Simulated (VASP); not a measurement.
Input of a VASP 6.6.1 run:

File INCAR:

```
SYSTEM = Li16TeO7
  ALGO = Normal
  EDIFF = 1E-8
  ENCUT = 520
  GGA = PS
  ISIF = 2
  ISMEAR = -1
  LASPH = .TRUE.
  LCHARG = .FALSE.
  LEFG = .TRUE.
  LREAL = Auto
  LWAVE = .FALSE.
  NBANDS = 66
  NELM = 80
  PREC = Accurate
  SIGMA = 0.01
```

The input KPOINTS:

```
k-points
0
G
  4 4 4
  0 0 0
```

Contents of POSCAR:

```
Li16TeO7
1.0
    0.0000000000      4.6100000000      4.6100000000
    4.6100000000      0.0000000000      4.6100000000
    4.6100000000      4.6100000000      0.0000000000
Li Te O
16 1 7
Direct
    0.1250000000      0.1250000000      0.1250000000
    0.1250000000      0.1250000000      0.6250000000
    0.1250000000      0.6250000000      0.1250000000
    0.1250000000      0.6250000000      0.6250000000
    0.6250000000      0.1250000000      0.1250000000
    0.6250000000      0.1250000000      0.6250000000
    0.6250000000      0.6250000000      0.1250000000
    0.6250000000      0.6250000000      0.6250000000
    0.3750000000      0.3750000000      0.3750000000
    0.3750000000      0.3750000000      0.8750000000
    0.3750000000      0.8750000000      0.3750000000
    0.3750000000      0.8750000000      0.8750000000
    0.8750000000      0.3750000000      0.3750000000
    0.8750000000      0.3750000000      0.8750000000
    0.8750000000      0.8750000000      0.3750000000
    0.8750000000      0.8750000000      0.8750000000
    0.0000000000      0.0000000000      0.0000000000
    0.0000000000      0.0000000000      0.5000000000
    0.0000000000      0.5000000000      0.0000000000
    0.0000000000      0.5000000000      0.5000000000
    0.5000000000      0.0000000000      0.0000000000
    0.5000000000      0.0000000000      0.5000000000
    0.5000000000      0.5000000000      0.0000000000
    0.5000000000      0.5000000000      0.5000000000
```

Potentials or basis: VASP PAW PBE potentials, release 64 (Li_sv, Te, O).

Launch:

```sh
$ cat potpaw_PBE.64/Li_sv/POTCAR potpaw_PBE.64/Te/POTCAR potpaw_PBE.64/O/POTCAR > POTCAR
$ mpirun -np 1 vasp_std > vasp.out
```

Q: Estimate the band gap on the k mesh.

A: 3.17 eV, direct.

Q: What does it give for the largest force?

A: 5.705 eV/Å.

Electric field gradients, principal values (V/Å²):
```tsv
atom	Vxx	Vyy	Vzz
1 Li	-2.004	-2.004	4.008
2 Li	-1.989	-2.004	3.993
3 Li	-1.989	-2.004	3.993
4 Li	0.013	0.029	-0.042
5 Li	-1.989	-2.004	3.993
6 Li	0.013	0.029	-0.042
7 Li	0.013	0.029	-0.042
8 Li	0.013	0.013	-0.025
9 Li	0.013	0.013	-0.025
10 Li	0.013	0.029	-0.042
11 Li	0.013	0.029	-0.042
12 Li	-1.989	-2.004	3.993
13 Li	0.013	0.029	-0.042
14 Li	-1.989	-2.004	3.993
15 Li	-1.989	-2.004	3.993
16 Li	-2.004	-2.004	4.008
17 Te	0.000	0.000	0.000
18 O	-1.166	-1.266	2.432
19 O	-1.166	-1.266	2.432
20 O	-1.159	-1.266	2.424
21 O	-1.166	-1.266	2.432
22 O	-1.159	-1.266	2.424
23 O	-1.159	-1.266	2.424
24 O	-0.004	-0.004	0.007
```

Caveat: the PAW data sets were made with another functional, which shifts forces and pressure a little; spin-orbit coupling is left out, which moves the levels of the heavy elements.

The VASP run behind this (24 atoms in its input) took 2.6 min (wall time) on one MPI rank of Intel Xeon Platinum 8488C (Sapphire Rapids). The host was shared with other jobs.
